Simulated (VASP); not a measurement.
# ZnSe (Stilleite): optical spectrum

What does the band structure of ZnSe (Stilleite) give for its optical response? The cell is of the zinc-blende type, one of the forms listed for this formula. The start is a cell from a database of measured crystal structures.

Program: VASP 6.6.1. Level of theory: PBE; plane waves and PAW (Se, Zn), in the first sound run; inputs show where later runs differ. Results are calculated unless marked as measured.

## 1. Starting point

Symmetry: F-43m, No. 216, cubic system. The conventional cell has a = 5.668 Å, b = 5.668 Å, c = 5.668 Å, α = 90.00°, β = 90.00°, γ = 90.00°. Se has 4 Zn at 2.45 Å nearest. Nearest to Zn lie 4 Se at 2.45 Å. Farther neighbours and most contacts between anions are not listed.

As a file:

```
Se Zn
1.0
     0.00000    2.83380    2.83380
     2.83380    0.00000    2.83380
     2.83380    2.83380    0.00000
Se Zn
1 1
Direct
  0.75000 0.75000 0.75000
  0.00000 0.00000 0.00000
```

## 2. Ground state

The ground state comes first.

Input file INCAR:

```
SYSTEM = ZnSe
PREC = Accurate
ENCUT = 400
EDIFF = 1E-07
NELM = 100
ISMEAR = 0
SIGMA = 0.05
LREAL = .FALSE.
ALGO = Normal
GGA = PE
NBANDS = 15
LORBIT = 11
LWAVE = .FALSE.
LCHARG = .FALSE.
KPAR = 4
```

Input file POSCAR:

```
ZnSe
1.0
    0.0000000000      2.8338000000      2.8338000000
    2.8338000000      0.0000000000      2.8338000000
    2.8338000000      2.8338000000      0.0000000000
Se Zn
1 1
Direct
    0.7500000000      0.7500000000      0.7500000000
    0.0000000000      0.0000000000      0.0000000000
```

Input file KPOINTS:

```
Automatic mesh
0
Gamma
7 7 7
0 0 0
```

The projector-augmented-wave data sets are Se and Zn (PBE family, release 64).

Command:

```bash
mpirun -np 4 vasp_std
```

The program printed:

```text
[banner, memory and clock lines left out]
running    4 mpi-ranks, on    1 nodes
 distrk:  each k-point on    1 cores,    4 groups
 distr:  one band on    1 cores,    1 groups

 POSCAR found type information on POSCAR SeZn
 POSCAR found :  2 types and       2 ions
 LDA part: xc-table for (Slater+PW92), standard interpolation
 POSCAR, INCAR and KPOINTS ok, starting setup
 FFT: planning ... GRIDC
 FFT: planning ... GRID_SOFT
 FFT: planning ... GRID
 WAVECAR not read
 entering main loop
       N       E                     dE             d eps       ncg     rms          rms(c)
DAV:   1     0.804319763838E+02    0.80432E+02   -0.78521E+03   600   0.112E+03
DAV:   2    -0.120046242417E+01   -0.81632E+02   -0.77829E+02   649   0.234E+02
DAV:   3    -0.626461714516E+01   -0.50642E+01   -0.50444E+01   726   0.610E+01
DAV:   4    -0.630601944371E+01   -0.41402E-01   -0.41398E-01   698   0.573E+00
DAV:   5    -0.630621981970E+01   -0.20038E-03   -0.20038E-03   747   0.370E-01    0.476E+00
DAV:   6    -0.603434452765E+01    0.27188E+00   -0.56512E-01   858   0.253E+01    0.363E+00
DAV:   7    -0.601550699612E+01    0.18838E-01   -0.16431E-01   656   0.375E+00    0.154E+00
DAV:   8    -0.601544051168E+01    0.66484E-04   -0.46101E-03   766   0.681E-01    0.456E-01
DAV:   9    -0.601568627272E+01   -0.24576E-03   -0.11201E-03   698   0.262E-01    0.680E-02
DAV:  10    -0.601578636489E+01   -0.10009E-03   -0.16688E-04   657   0.100E-01    0.204E-02
DAV:  11    -0.601578797503E+01   -0.16101E-05   -0.32726E-05   726   0.452E-02    0.544E-03
DAV:  12    -0.601578914555E+01   -0.11705E-05   -0.37697E-06   670   0.123E-02    0.334E-03
DAV:  13    -0.601578921947E+01   -0.73913E-07   -0.52837E-07   642   0.592E-03
   1 F= -.60157892E+01 E0= -.60157892E+01  d E =-.253876E-11
```

Wall time 2.4 s (4 MPI ranks of Intel Xeon 6975P-C (Granite Rapids), shared host); peak memory 0.58 GiB.

The logs omit lines about the potential files and the build; timing stands in the text.

Parts of OUTCAR (step 2):

```text
ion  position               nearest neighbor table
   1  0.750  0.750  0.750-   2 2.45   2 2.45   2 2.45   2 2.45
   2  0.000  0.000  0.000-   1 2.45   1 2.45   1 2.45   1 2.45

  LATTYP: Found a face centered cubic cell.
 ALAT       =     5.6676000000

 Subroutine GETGRP returns: Found 24 space group operations
 (whereof 24 operations were pure point group operations)

The static configuration has the point symmetry T_d .

 Found     20 irreducible k-points:

   k-points           NKPTS =     20   k-points in BZ     NKDIM =     20   number of bands    NBANDS=     15

   dimension x,y,z NGX =    28 NGY =   28 NGZ =   28
   dimension x,y,z NGXF=    56 NGYF=   56 NGZF=   56

   ENCUT  =  400.0 eV  29.40 Ry    5.42 a.u.   6.54  6.54  6.54*2*pi/ulx,y,z

   NELECT =      18.0000    total number of electrons

 k-points in reciprocal lattice and weights: Automatic mesh
   0.00000000  0.00000000  0.00000000       0.003
   0.14285714  0.00000000  0.00000000       0.023
   0.28571429  0.00000000  0.00000000       0.023
   0.42857143  0.00000000  0.00000000       0.023
   0.14285714  0.14285714  0.00000000       0.017
   0.28571429  0.14285714  0.00000000       0.070
   0.42857143  0.14285714  0.00000000       0.070
  -0.42857143  0.14285714  0.00000000       0.070
  -0.28571429  0.14285714  0.00000000       0.070
[...]
-0.42857143  0.42857143  0.14285714       0.070
  -0.28571429  0.42857143  0.14285714       0.070

 average (electrostatic) potential at core
       1 -55.9694       2 -37.0911

 E-fermi :   1.8297

 k-point     1 :       0.0000    0.0000    0.0000
  band No.  band energies     occupation
    ...
      5      -4.5611      2.00000
      6      -4.5611      2.00000
      7       1.6153      2.00000
      8       1.6153      2.00000
      9       1.6153      2.00000
     10       2.9031      0.00000
     11       7.4127      0.00000
     12       7.4127      0.00000
     13       7.4127      0.00000
     14      11.5400      0.00000
    ...

 k-point     2 :       0.1429    0.0000    0.0000
  band No.  band energies     occupation
    ...
      5      -4.5624      2.00000
      6      -4.5624      2.00000
      7       0.0447      2.00000
      8       1.4219      2.00000
      9       1.4219      2.00000
     10       4.0223      0.00000
     11       7.3954      0.00000
     12       7.7300      0.00000
     13       7.7300      0.00000
     14      12.1859      0.00000
    ...

 k-point     3 :       0.2857    0.0000    0.0000
  band No.  band energies     occupation
    ...
      5      -4.5584      2.00000
      6      -4.5584      2.00000
      7      -1.8867      2.00000
      8       1.0454      2.00000
      9       1.0454      2.00000
     10       4.3456      0.00000
     11       8.0849      0.00000
     12       8.0849      0.00000
     13       8.6039      0.00000
     14      12.1704      0.00000
    ...

  Total        0.6071130      0.6071130      0.6071130      0.0000000      0.0000000      0.0000000
  in kB       21.3718695     21.3718695     21.3718695      0.0000000      0.0000000      0.0000000
  external PRESSURE =      21.3718695 kB  Pullay stress =       0.0000000 kB

  energy-cutoff  :      400.00
  volume of cell :       45.51
      direct lattice vectors                 reciprocal lattice vectors
     0.000000000  2.833800000  2.833800000    -0.176441527  0.176441527  0.176441527
     2.833800000  0.000000000  2.833800000     0.176441527 -0.176441527  0.176441527
     2.833800000  2.833800000  0.000000000     0.176441527  0.176441527 -0.176441527

 POSITION                                       TOTAL-FORCE (eV/Angst)
 -----------------------------------------------------------------------------------
      4.25070      4.25070      4.25070        -0.000000     -0.000000     -0.000000
      0.00000      0.00000      0.00000         0.000000      0.000000      0.000000
 -----------------------------------------------------------------------------------
    total drift:                                0.000000      0.000000      0.000000

  FREE ENERGIE OF THE ION-ELECTRON SYSTEM (eV)
  ---------------------------------------------------
  free  energy   TOTEN  =        -6.0157892195 eV

  energy  without entropy=       -6.0157892195  energy(sigma->0) =       -6.01578922

 total charge
# of ion       s       p       d       tot
------------------------------------------
    1        1.436   2.430   0.030   3.896
    2        0.534   0.447   9.785  10.766
--------------------------------------------------
tot          1.970   2.877   9.815  14.662

[... 3 further parts left out ...]
```

The gap is read on the k-mesh alone, so it is an upper bound where the band edges lie off the mesh.

Numbers from this step:

```yaml
free_energy_toten: -6.016 eV
fermi_energy: 1.830 eV
pressure: 2.137 GPa
gap_on_the_k_mesh: 1.288 eV
least_direct_gap_on_the_k_mesh: 1.288 eV
```

The cell has a gap of 1.29 eV on this mesh and a pressure of +2.1 GPa, which holds the misfit of the given cell and coordinates with this functional, and any error of cutoff, mesh and data sets. Spin-orbit coupling is left out, which can shift or reorder these edges.

## 3. Spectrum

LOPTICS sums the direct transitions; the mesh is finer and NBANDS larger than for the ground state.

INCAR, as its differences from that of step 2:

```diff
@@ -10,4 +10,3 @@
 GGA = PE
-NBANDS = 15
-LORBIT = 11
+NBANDS = 32
 LWAVE = .FALSE.
@@ -15 +14,4 @@
 KPAR = 4
+LOPTICS = .TRUE.
+NEDOS = 2000
+CSHIFT = 0.15
```

POSCAR is that of step 2.

Input file KPOINTS:

```
Automatic mesh
0
Gamma
11 11 11
0 0 0
```

Command:

```bash
mpirun -np 4 vasp_std
```

The program printed:

```text
[... set-up lines as in an earlier step ...]
 entering main loop
       N       E                     dE             d eps       ncg     rms          rms(c)
DAV:   1     0.110026350834E+03    0.11003E+03   -0.59736E+03  3752   0.538E+02
DAV:   2     0.381857880723E+01   -0.10621E+03   -0.92987E+02  3664   0.165E+02
DAV:   3    -0.618905558666E+01   -0.10008E+02   -0.98398E+01  4432   0.453E+01
DAV:   4    -0.630721970440E+01   -0.11816E+00   -0.11811E+00  4088   0.516E+00
DAV:   5    -0.630745533682E+01   -0.23563E-03   -0.23563E-03  4328   0.222E-01    0.476E+00
DAV:   6    -0.604126140466E+01    0.26619E+00   -0.17540E-01  4928   0.119E+01    0.361E+00
DAV:   7    -0.601819991764E+01    0.23061E-01   -0.60636E-02  4360   0.153E+00    0.156E+00
DAV:   8    -0.601752773894E+01    0.67218E-03   -0.29562E-03  4728   0.542E-01    0.409E-01
DAV:   9    -0.601771362522E+01   -0.18589E-03   -0.12481E-03  4136   0.145E-01    0.596E-02
DAV:  10    -0.601777812818E+01   -0.64503E-04   -0.69608E-05  4416   0.315E-02    0.341E-02
DAV:  11    -0.601780537099E+01   -0.27243E-04   -0.24135E-05  4080   0.185E-02    0.153E-02
DAV:  12    -0.601780601183E+01   -0.64084E-06   -0.62715E-07  4248   0.343E-03    0.401E-03
DAV:  13    -0.601780612353E+01   -0.11170E-06   -0.47054E-07  4112   0.268E-03    0.573E-04
DAV:  14    -0.601780614873E+01   -0.25199E-07   -0.14032E-08  3104   0.649E-04
   1 F= -.60178061E+01 E0= -.60178061E+01  d E =-.123926E-10
 optical routines
 imaginary and real dielectric function
 recalculating local potential from charge density
 direction            1
 direction            2
 direction            3
```

It took 7.8 s on 4 MPI ranks; peak memory 0.86 GiB; 29 s of CPU time.

Parts of OUTCAR (step 3):

```text
The static configuration has the point symmetry T_d .

 Found     56 irreducible k-points:

   k-points           NKPTS =     56   k-points in BZ     NKDIM =     56   number of bands    NBANDS=     32

   NELECT =      18.0000    total number of electrons

 E-fermi :   1.8101

 k-point     1 :       0.0000    0.0000    0.0000
  band No.  band energies     occupation
    ...
      5      -4.5609      2.00000
      6      -4.5609      2.00000
      7       1.6136      2.00000
      8       1.6136      2.00000
      9       1.6136      2.00000
     10       2.9022      0.00000
     11       7.4123      0.00000
     12       7.4123      0.00000
     13       7.4123      0.00000
     14      11.5393      0.00000
    ...

 k-point     2 :       0.0909    0.0000    0.0000
  band No.  band energies     occupation
    ...
      5      -4.5617      2.00000
      6      -4.5617      2.00000
      7       0.7669      2.00000
      8       1.5297      2.00000
      9       1.5297      2.00000
     10       3.5847      0.00000
     11       7.3432      0.00000
     12       7.5557      0.00000
     13       7.5557      0.00000
     14      12.0659      0.00000
    ...

  Total        0.6046590      0.6046590      0.6046590      0.0000000      0.0000000     -0.0000000
  in kB       21.2854836     21.2854836     21.2854836      0.0000000      0.0000000     -0.0000000
  external PRESSURE =      21.2854836 kB  Pullay stress =       0.0000000 kB

 POSITION                                       TOTAL-FORCE (eV/Angst)
 -----------------------------------------------------------------------------------
      4.25070      4.25070      4.25070         0.000000      0.000000      0.000000
      0.00000      0.00000      0.00000        -0.000000     -0.000000     -0.000000
 -----------------------------------------------------------------------------------
    total drift:                                0.000000      0.000000      0.000000

  FREE ENERGIE OF THE ION-ELECTRON SYSTEM (eV)
  ---------------------------------------------------
  free  energy   TOTEN  =        -6.0178061487 eV

  energy  without entropy=       -6.0178061487  energy(sigma->0) =       -6.01780615

 plasma frequency squared (from intraband transitions) (eV^2)
  --------------------------------------------------------------------------------------
       0.000       0.000       0.000
      -0.000       0.000      -0.000
       0.000      -0.000       0.000

[... 6 parts as in an earlier step ...]

[... 6 further parts left out ...]
```

These are independent-particle spectra without excitons or local fields, and fine structure depends on the mesh and on CSHIFT.

Numbers from this step:

```
free energy (TOTEN)            : -6.018 eV
Fermi energy                   : 1.810 eV
pressure                       : 2.129 GPa
gap on the k-mesh              : 1.289 eV
least direct gap on the k-mesh : 1.289 eV
```

The imaginary dielectric function, xx has structure finer than the step of the table below, so its rows give means over 1 eV, whole bins alone (the curve runs from 0 to 25.0 eV). Peaks (eV: height): 3.4: 7.20, 4.0: 8.45, 5.4: 14.0, 7.0: 8.61.

Absorption under the direct gap is the tail of the CSHIFT broadening, and fine structure depends on the mesh. Imaginary dielectric function, xx against photon energy; means over each step:

```
photon energy (eV)  imaginary dielectric function, xx
                 1                              0.526
                 2                               1.42
                 3                               3.87
                 4                               6.42
                 5                               9.69
                 6                               10.1
                 7                               7.19
                 8                               5.13
                 9                               2.90
                10                               2.23
                11                               1.51
                12                               1.24
                13                              0.880
                14                              0.660
                15                              0.507
                16                              0.535
                17                              0.419
                18                              0.385
                19                              0.369
                20                              0.350
                21                              0.315
                22                              0.248
                23                              0.212
                24                              0.196
```

The real dielectric function, xx by photon energy:

| photon energy (eV) | real dielectric function, xx |
| --- | --- |
| 0.0 | 7.70 |
| 0.5 | 7.83 |
| 1.0 | 8.35 |
| 1.5 | 8.02 |
| 2.0 | 9.16 |
| 2.5 | 9.29 |
| 3.0 | 10.1 |
| 3.5 | 7.70 |
| 4.0 | 7.76 |
| 4.5 | 7.85 |
| 5.0 | 8.02 |
| 5.5 | 3.49 |
| 6.0 | -1.83 |
| 6.5 | -0.461 |
| 7.0 | 0.115 |
| 7.5 | -2.11 |
| 8.0 | -2.94 |
| 8.5 | -2.77 |
| 9.0 | -2.34 |
| 9.5 | -1.77 |
| 10.0 | -1.28 |
| 10.5 | -1.54 |
| 11.0 | -1.24 |
| 11.5 | -0.938 |
| 12.0 | -1.06 |
| 12.5 | -0.822 |
| 13.0 | -0.598 |
| 13.5 | -0.534 |
| 14.0 | -0.485 |
| 14.5 | -0.289 |
| 15.0 | -0.198 |
| 15.5 | -0.0228 |
| 16.0 | -0.0262 |
| 16.5 | -0.0128 |
| 17.0 | 0.105 |
| 17.5 | 0.142 |
| 18.0 | 0.149 |
| 18.5 | 0.233 |
| 19.0 | 0.290 |
| 19.5 | 0.273 |
| 20.0 | 0.335 |
| 20.5 | 0.330 |
| 21.0 | 0.291 |
| 21.5 | 0.353 |
| 22.0 | 0.372 |
| 22.5 | 0.400 |
| 23.0 | 0.435 |
| 23.5 | 0.463 |
| 24.0 | 0.451 |
| 24.5 | 0.498 |

(Continued in part 2 of 3.)

[Lines on the potential files, build, host, timing and source positions are cut from VASP's logs without a mark.]

[Logs are printed without paths, hosts, clocks, repeated set-up lines and the standing remarks that a program may print on its own settings, such as how far it seeks lower states.]

[Hosts, paths, dates, database ids (printed as entryN), source tags and the programs' standing remarks are cut or masked in the printed files.]
